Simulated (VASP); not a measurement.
# SrFeO3 (Pm-3m) in VASP: settings compared, part 2 of 2

VASP 6.6.1.

### 3 Electric field gradients, PBEsol, collinear spin, ferromagnetic start

INCAR reads:

```
  PREC = Accurate
  ENCUT = 520
  EDIFF = 1E-8
  ISMEAR = -1
  SIGMA = 0.05
  LREAL = F
  LASPH = T
  NELM = 200
  ALGO = Normal
  ISIF = 2
  LWAVE = F
  LCHARG = F
  ISPIN = 2
  MAGMOM = 0 4 0 0 0
  LORBIT = 11
  LMAXMIX = 4
  GGA = PS
  LEFG = T
  NBANDS = 30
  GGA_COMPAT = F
```

KPOINTS reads:

```
Automatic mesh
0
Gamma
  9 9 9
```

POSCAR reads:

```
SrFeO3
1.0
    3.8288137933      0.0000000000      0.0000000000
    0.0000000000      3.8288137933      0.0000000000
    0.0000000000      0.0000000000      3.8288137933
Sr Fe O
1 1 3
Direct
    0.0000000000      0.0000000000      0.0000000000
    0.5000000000      0.5000000000      0.5000000000
    0.0000000000      0.5000000000      0.5000000000
    0.5000000000      0.0000000000      0.5000000000
    0.5000000000      0.5000000000      0.0000000000
```

Potentials or basis: VASP PAW PBE potentials, release 64 (Sr_sv, Fe, O).

On the command line:

```console
> cat potpaw_PBE.64/Sr_sv/POTCAR potpaw_PBE.64/Fe/POTCAR potpaw_PBE.64/O/POTCAR > POTCAR
> mpirun -np 1 vasp_std > vasp.out
```

OUTCAR:

```text
PREC = Accurate
   ENCUT = 520
   EDIFF = 1E-8
   ISMEAR = -1
   LREAL = F
   LASPH = T
   NELM = 200
   ISIF = 2
   ISPIN = 2
   LORBIT = 11
   GGA = PS

 ion  position               nearest neighbor table
   1  0.000  0.000  0.000-   3 2.71   4 2.71   5 2.71   3 2.71   4 2.71   3 2.71   5 2.71   3 2.71
                             4 2.71   5 2.71   4 2.71   5 2.71   2 3.32   2 3.32   2 3.32   2 3.32
   2  0.500  0.500  0.500-   3 1.91   4 1.91   5 1.91   5 1.91   4 1.91   3 1.91   1 3.32   1 3.32
                             1 3.32   1 3.32   1 3.32   1 3.32   1 3.32   1 3.32
   3  0.000  0.500  0.500-   2 1.91   2 1.91   1 2.71   1 2.71   1 2.71   1 2.71
   4  0.500  0.000  0.500-   2 1.91   2 1.91   1 2.71   1 2.71   1 2.71   1 2.71
   5  0.500  0.500  0.000-   2 1.91   2 1.91   1 2.71   1 2.71   1 2.71   1 2.71

  LATTYP: Found a simple cubic cell.
 ALAT       =     3.8288137933

  Lattice vectors:

 A1 = (   3.8288137933,   0.0000000000,   0.0000000000)
 A2 = (   0.0000000000,   3.8288137933,   0.0000000000)
 A3 = (   0.0000000000,   0.0000000000,   3.8288137933)

Analysis of symmetry for initial positions (statically):
=====================================================================
 Subroutine PRICEL returns:
 Original cell was already a primitive cell.

 Routine SETGRP: Setting up the symmetry group for a
 simple cubic supercell.

 Subroutine GETGRP returns: Found 48 space group operations
 (whereof 48 operations were pure point group operations)
 out of a pool of 48 trial point group operations.

The static configuration has the point symmetry O_h .

Analysis of symmetry for dynamics (positions and initial velocities):
=====================================================================
 Subroutine PRICEL returns:
 Original cell was already a primitive cell.

 Routine SETGRP: Setting up the symmetry group for a
 simple cubic supercell.

 Subroutine GETGRP returns: Found 48 space group operations
 (whereof 48 operations were pure point group operations)
 out of a pool of 48 trial point group operations.

The dynamic configuration has the point symmetry O_h .

Analysis of structural, dynamic, and magnetic symmetry:
=====================================================================
 Subroutine PRICEL returns:
 Original cell was already a primitive cell.

 Routine SETGRP: Setting up the symmetry group for a
 simple cubic supercell.

 Subroutine GETGRP returns: Found 48 space group operations
 (whereof 48 operations were pure point group operations)
 out of a pool of 48 trial point group operations.

The overall configuration has the point symmetry O_h .

 Subroutine INISYM returns: Found 48 space group operations
 (whereof 48 operations are pure point group operations),
 and found     1 'primitive' translations

----------------------------------------------------------------------------------------

                                     Primitive cell

  volume of cell :      56.1297

  direct lattice vectors                    reciprocal lattice vectors
     3.828813793  0.000000000  0.000000000     0.261177496  0.000000000  0.000000000
[... 145 lines left out ...]

 spin component 1

 k-point     1 :       0.0000    0.0000    0.0000
  band No.  band energies     occupation
      1     -29.2074      1.00000
      2     -15.1072      1.00000
      3     -13.5828      1.00000
      4     -13.5828      1.00000
      5     -11.2519      1.00000
      6     -11.2519      1.00000
[... 781 lines left out ...]
     29      16.9583      0.00000
     30      17.5732      0.00000

 [... further k-points ...]

 spin component 2

 k-point     1 :       0.0000    0.0000    0.0000
  band No.  band energies     occupation
      1     -29.1972      1.00000
      2     -14.8113      1.00000
      3     -13.2357      1.00000
      4     -13.2357      1.00000
      5     -11.2366      1.00000
      6     -11.2366      1.00000
[... 781 lines left out ...]
     29      17.2968      0.00000
     30      17.9443      0.00000

 [... further k-points ...]

------------------------ aborting loop because EDIFF is reached ----------------------------------------

  FORCE on cell =-STRESS in cart. coord.  units (eV):
  Direction    XX          YY          ZZ          XY          YZ          ZX
  --------------------------------------------------------------------------------------
  -------------------------------------------------------------------------------------
  Total       -1.4872078     -1.4872078     -1.4872078     -0.0000000     -0.0000000      0.0000000
  in kB      -42.4511539    -42.4511539    -42.4511539     -0.0000000     -0.0000000      0.0000000
  external PRESSURE =     -42.4511539 kB  Pullay stress =       0.0000000 kB

 VOLUME and BASIS-vectors are now :
 -----------------------------------------------------------------------------
  energy-cutoff  :      520.00
  volume of cell :       56.13
      direct lattice vectors                 reciprocal lattice vectors
     3.828813793  0.000000000  0.000000000     0.261177496  0.000000000  0.000000000
     0.000000000  3.828813793  0.000000000     0.000000000  0.261177496  0.000000000
     0.000000000  0.000000000  3.828813793     0.000000000  0.000000000  0.261177496

 POSITION                                       TOTAL-FORCE (eV/Angst)
 -----------------------------------------------------------------------------------
      0.00000      0.00000      0.00000         0.000000      0.000000      0.000000
      1.91441      1.91441      1.91441         0.000000      0.000000      0.000000
      0.00000      1.91441      1.91441         0.000000      0.000000      0.000000
      1.91441      0.00000      1.91441         0.000000      0.000000      0.000000
      1.91441      1.91441      0.00000         0.000000      0.000000      0.000000
 -----------------------------------------------------------------------------------
    total drift:                                0.000000      0.000000      0.000000

  FREE ENERGIE OF THE ION-ELECTRON SYSTEM (eV)
  ---------------------------------------------------
  free  energy   TOTEN  =       -36.7150141011 eV

  energy  without entropy=      -36.7067414592  energy(sigma->0) =      -36.71087778

 Electric field gradients (V/A^2)
---------------------------------------------------------------------
 ion       V_xx      V_yy      V_zz      V_xy      V_xz      V_yz
---------------------------------------------------------------------
   1       0.000     0.000     0.000    -0.000    -0.000    -0.000
   2       0.000    -0.000    -0.000    -0.000     0.000     0.000
   3     113.982   -56.991   -56.991    -0.000    -0.000     0.000
   4     -56.991   113.982   -56.991     0.000     0.000     0.000
   5     -56.991   -56.991   113.982    -0.000    -0.000     0.000
---------------------------------------------------------------------

 Electric field gradients after diagonalization (V/A^2)
 (convention: |V_zz| > |V_xx| > |V_yy|)
----------------------------------------------------------------------
 ion       V_xx      V_yy      V_zz     asymmetry (V_yy - V_xx)/ V_zz
----------------------------------------------------------------------
   1       0.000     0.000     0.000      -0.156
   2       0.000    -0.000    -0.000       0.223
   3     -56.991   -56.991   113.982       0.000
   4     -56.991   -56.991   113.982       0.000
   5     -56.991   -56.991   113.982       0.000
----------------------------------------------------------------------

           NMR quadrupolar parameters

 Cq : quadrupolar parameter    Cq=e*Q*V_zz/h
 eta: asymmetry parameters     (V_yy - V_xx)/ V_zz
 Q  : nuclear electric quadrupole moment in mb (millibarn)
----------------------------------------------------------------------
 ion       Cq(MHz)       eta       Q (mb)
----------------------------------------------------------------------
   1       0.000      -0.156       1.000
   2      -0.000       0.223       1.000
   3       0.276       0.000       1.000
   4       0.276       0.000       1.000
   5       0.276       0.000       1.000
----------------------------------------------------------------------

 total charge

# of ion       s       p       d       tot
------------------------------------------
    1        1.999   5.767   0.220   7.985
    2        0.433   0.703   6.043   7.180
    3        1.563   3.408   0.000   4.971
    4        1.563   3.408   0.000   4.971
    5        1.563   3.408   0.000   4.971
--------------------------------------------------
tot          7.121  16.695   6.263  30.080

 magnetization (x)

# of ion       s       p       d       tot
------------------------------------------
    1        0.001   0.005   0.006   0.012
    2        0.015   0.013   2.803   2.832
    3        0.011   0.145   0.000   0.155
    4        0.011   0.145   0.000   0.155
    5        0.011   0.145   0.000   0.155
--------------------------------------------------
tot          0.049   0.452   2.809   3.310
```

Wall time 4 min (1 thread of Oxide Virtual Turin-like, shared host); peak memory 0.2 GiB.

Results:

- Free energy: -36.7150 eV
- Pressure: -4.2 GPa
- Net moment: 3.50 μB per cell
- Site moments: Sr +0.01; Fe +2.83; O +0.15 μB
- Largest electric field gradient by atom: Sr +0.0; Fe +0.0; O +114.0 V/Å²
- Valence electrons inside the program's atomic spheres: Sr 7.99; Fe 7.18; O 4.97

Electric field gradients, principal values (V/Å²):
```tsv
atom	least	middle	greatest (by size)
1 Sr	0.000	0.000	0.000
2 Fe	0.000	0.000	0.000
3 O	-56.991	-56.991	113.982
4 O	-56.991	-56.991	113.982
5 O	-56.991	-56.991	113.982
```

Caveat: the cell stands under tension; without QUAD_EFG the Cq values of the log hold for a quadrupole moment of 1 mb, not for the nuclei; the PAW data sets were made with another functional, which shifts forces and pressure a little; a cell with one magnetic atom can't hold antiferromagnetic order, which such compounds often take; semilocal functionals often make such compounds metallic where correlation or magnetic order opens a gap, which also shifts bond lengths.

### 4 Electric field gradients, PBEsol+U, collinear spin, ferromagnetic start

INCAR reads:

```
SYSTEM = SrFeO3
PREC = Accurate ; ENCUT = 520
EDIFF = 1E-8 ; ISMEAR = -1
SIGMA = 0.05 ; LREAL = .False.
LASPH = .True. ; NELM = 200
ALGO = Normal ; ISIF = 2
LWAVE = .False. ; LCHARG = .False.
ISPIN = 2 ; MAGMOM = 0 4 0 0 0
LORBIT = 11 ; LMAXMIX = 4
LDAU = .True. ; LDAUTYPE = 2
LDAUL = -1 2 -1 ; LDAUU = 0 4 0
LDAUJ = 0 0 0 ; LDAUPRINT = 1
GGA = PS ; LEFG = .True.
NBANDS = 30 ; GGA_COMPAT = .False.
```

KPOINTS reads:

```
regular mesh
0
Gamma
  9 9 9
  0 0 0
```

POSCAR is that of step 3.

Potentials or basis: VASP PAW PBE potentials, release 64 (Sr_sv, Fe, O).

On the command line:

```console
> cat potpaw_PBE.64/Sr_sv/POTCAR potpaw_PBE.64/Fe/POTCAR potpaw_PBE.64/O/POTCAR > POTCAR
> mpirun -np 1 vasp_std > vasp.out
```

OUTCAR:

```text
SYSTEM = SrFeO3
   PREC = Accurate
   ENCUT = 520
   EDIFF = 1E-8
   ISMEAR = -1
   LREAL = .False.
   LASPH = .True.
   NELM = 200
   ISIF = 2
   ISPIN = 2
   LORBIT = 11
   GGA = PS

 ion  position               nearest neighbor table
   1  0.000  0.000  0.000-   3 2.71   4 2.71   5 2.71   3 2.71   4 2.71   3 2.71   5 2.71   3 2.71
                             4 2.71   5 2.71   4 2.71   5 2.71   2 3.32   2 3.32   2 3.32   2 3.32
   2  0.500  0.500  0.500-   3 1.91   4 1.91   5 1.91   5 1.91   4 1.91   3 1.91   1 3.32   1 3.32
                             1 3.32   1 3.32   1 3.32   1 3.32   1 3.32   1 3.32
   3  0.000  0.500  0.500-   2 1.91   2 1.91   1 2.71   1 2.71   1 2.71   1 2.71
   4  0.500  0.000  0.500-   2 1.91   2 1.91   1 2.71   1 2.71   1 2.71   1 2.71
   5  0.500  0.500  0.000-   2 1.91   2 1.91   1 2.71   1 2.71   1 2.71   1 2.71

  LATTYP: Found a simple cubic cell.
 ALAT       =     3.8288137933

[... 1892 lines left out ...]

           NMR quadrupolar parameters

 Cq : quadrupolar parameter    Cq=e*Q*V_zz/h
 eta: asymmetry parameters     (V_yy - V_xx)/ V_zz
 Q  : nuclear electric quadrupole moment in mb (millibarn)
----------------------------------------------------------------------
 ion       Cq(MHz)       eta       Q (mb)
----------------------------------------------------------------------
   1      -0.000      -1.230       1.000
   2      -0.000      -0.413       1.000
   3       0.285       0.000       1.000
   4       0.285       0.000       1.000
   5       0.285       0.000       1.000
----------------------------------------------------------------------

 total charge

# of ion       s       p       d       tot
------------------------------------------
    1        2.000   5.769   0.223   7.992
    2        0.450   0.728   5.939   7.117
    3        1.563   3.426   0.000   4.989
    4        1.563   3.426   0.000   4.989
    5        1.563   3.426   0.000   4.989
--------------------------------------------------
tot          7.139  16.774   6.163  30.076

 magnetization (x)

# of ion       s       p       d       tot
------------------------------------------
    1        0.001   0.003   0.005   0.009
    2        0.027   0.026   3.645   3.698
    3        0.011   0.064   0.000   0.075
    4        0.011   0.064   0.000   0.075
    5        0.011   0.064   0.000   0.075
--------------------------------------------------
tot          0.060   0.222   3.650   3.932
```

OSZICAR:

```text
N       E                     dE             d eps       ncg     rms          rms(c)
DAV:   1     0.308421982660E+03    0.30842E+03   -0.17937E+04  4200   0.132E+03
DAV:   2    -0.150720630317E+02   -0.32349E+03   -0.29448E+03  4544   0.337E+02
[... 16 lines left out ...]
DAV:  19    -0.341334190387E+02    0.15319E-06   -0.44385E-07  5716   0.827E-03    0.306E-03
DAV:  20    -0.341334189544E+02    0.84239E-07   -0.13720E-07  5700   0.628E-03    0.162E-03
DAV:  21    -0.341334189164E+02    0.38048E-07   -0.27580E-08  4042   0.947E-04    0.142E-03
DAV:  22    -0.341334189026E+02    0.13786E-07   -0.13278E-09  3078   0.349E-04    0.509E-04
DAV:  23    -0.341334188921E+02    0.10558E-07   -0.24679E-09  3024   0.844E-04    0.347E-04
DAV:  24    -0.341334188908E+02    0.12915E-08   -0.43529E-10  2862   0.229E-04
   1 F= -.34133419E+02 E0= -.34128377E+02  d E =-.100831E-01  mag=     4.0241
```

It took 3.5 min on 1 thread of Oxide Virtual Turin-like, shared host; peak memory 0.2 GiB.

What came out:

* Free energy: -34.1334 eV
* Pressure: 0.1 GPa
* Band gap on the k mesh: zero (filled and empty bands overlap)
* Net moment: 4.02 μB per cell
* Site moments: Sr +0.01; Fe +3.70; O +0.07 μB
* Largest electric field gradient by atom: Sr -0.0; Fe -0.0; O +117.9 V/Å²
* Valence electrons inside the program's atomic spheres: Sr 7.99; Fe 7.12; O 4.99

Levels at points of the mesh, in eV from the Fermi level:
Spin up:
```
           k point  band 18  band 19  band 20  band 21  band 22  band 23
(0.00, 0.00, 0.00)    -1.50    -0.76    -0.76    -0.76     5.37     5.37
```
Spin down:
```csv
k point,band 13,band 14,band 15,band 16,band 17,band 18,band 19,band 20
"(0.00, 0.00, 0.00)",-1.26,-0.61,-0.61,-0.61,0.63,0.63,0.63,1.17
```

Electric field gradients, principal values (V/Å²):
```
atom    least   middle  greatest (by size)
1 Sr    0.000    0.000               0.000
2 Fe    0.000    0.000               0.000
 3 O  -58.953  -58.953             117.905
 4 O  -58.953  -58.953             117.905
 5 O  -58.953  -58.953             117.905
```

Eigenvalues of the final occupation matrices:
| site | spin | trace | eigenvalues |
| --- | --- | --- | --- |
| site 2 d | 1 | 4.81 | 0.92 0.92 0.99 0.99 0.99 |
| site 2 d | 2 | 1.16 | 0.16 0.16 0.16 0.34 0.34 |

Caveat: without QUAD_EFG the Cq values of the log hold for a quadrupole moment of 1 mb, not for the nuclei; the PAW data sets were made with another functional, which shifts forces and pressure a little; a cell with one magnetic atom can't hold antiferromagnetic order, which such compounds often take. The state reached can hang on the start; a lower one may exist.

### 5 Summary

| level | potentials or basis | U | gap on the mesh (eV) | pressure (GPa) | moment (μB) |
| --- | --- | --- | --- | --- | --- |
| LDA+U | VASP PAW LDA potentials, release 64 (Sr_sv, Fe, O) | Fe d U = 4.0 eV | none | -6.3 | 4.01 |
| PBEsol | VASP PAW PBE potentials, release 64 (Sr_sv, Fe, O) | - | none | -4.2 | 3.50 |
| PBEsol+U | VASP PAW PBE potentials, release 64 (Sr_sv, Fe, O) | Fe d U = 4.0 eV | none | 0.1 | 4.02 |

Alike in all rows: task electric field gradients; spin collinear, ferromagnetic start; cell as given; k mesh 9 × 9 × 9; cutoff (eV) 520; smearing fermi-dirac 0.05 eV.

Caveats: a cell with one magnetic atom can't hold antiferromagnetic order, which such compounds often take; the cell stands under tension (at least some runs); the PAW data sets were made with another functional, which shifts forces and pressure a little (at least some runs); semilocal functionals often make such compounds metallic where correlation or magnetic order opens a gap, which also shifts bond lengths (at least some runs).

Absolute energies hang on the potentials; compare differences alone.
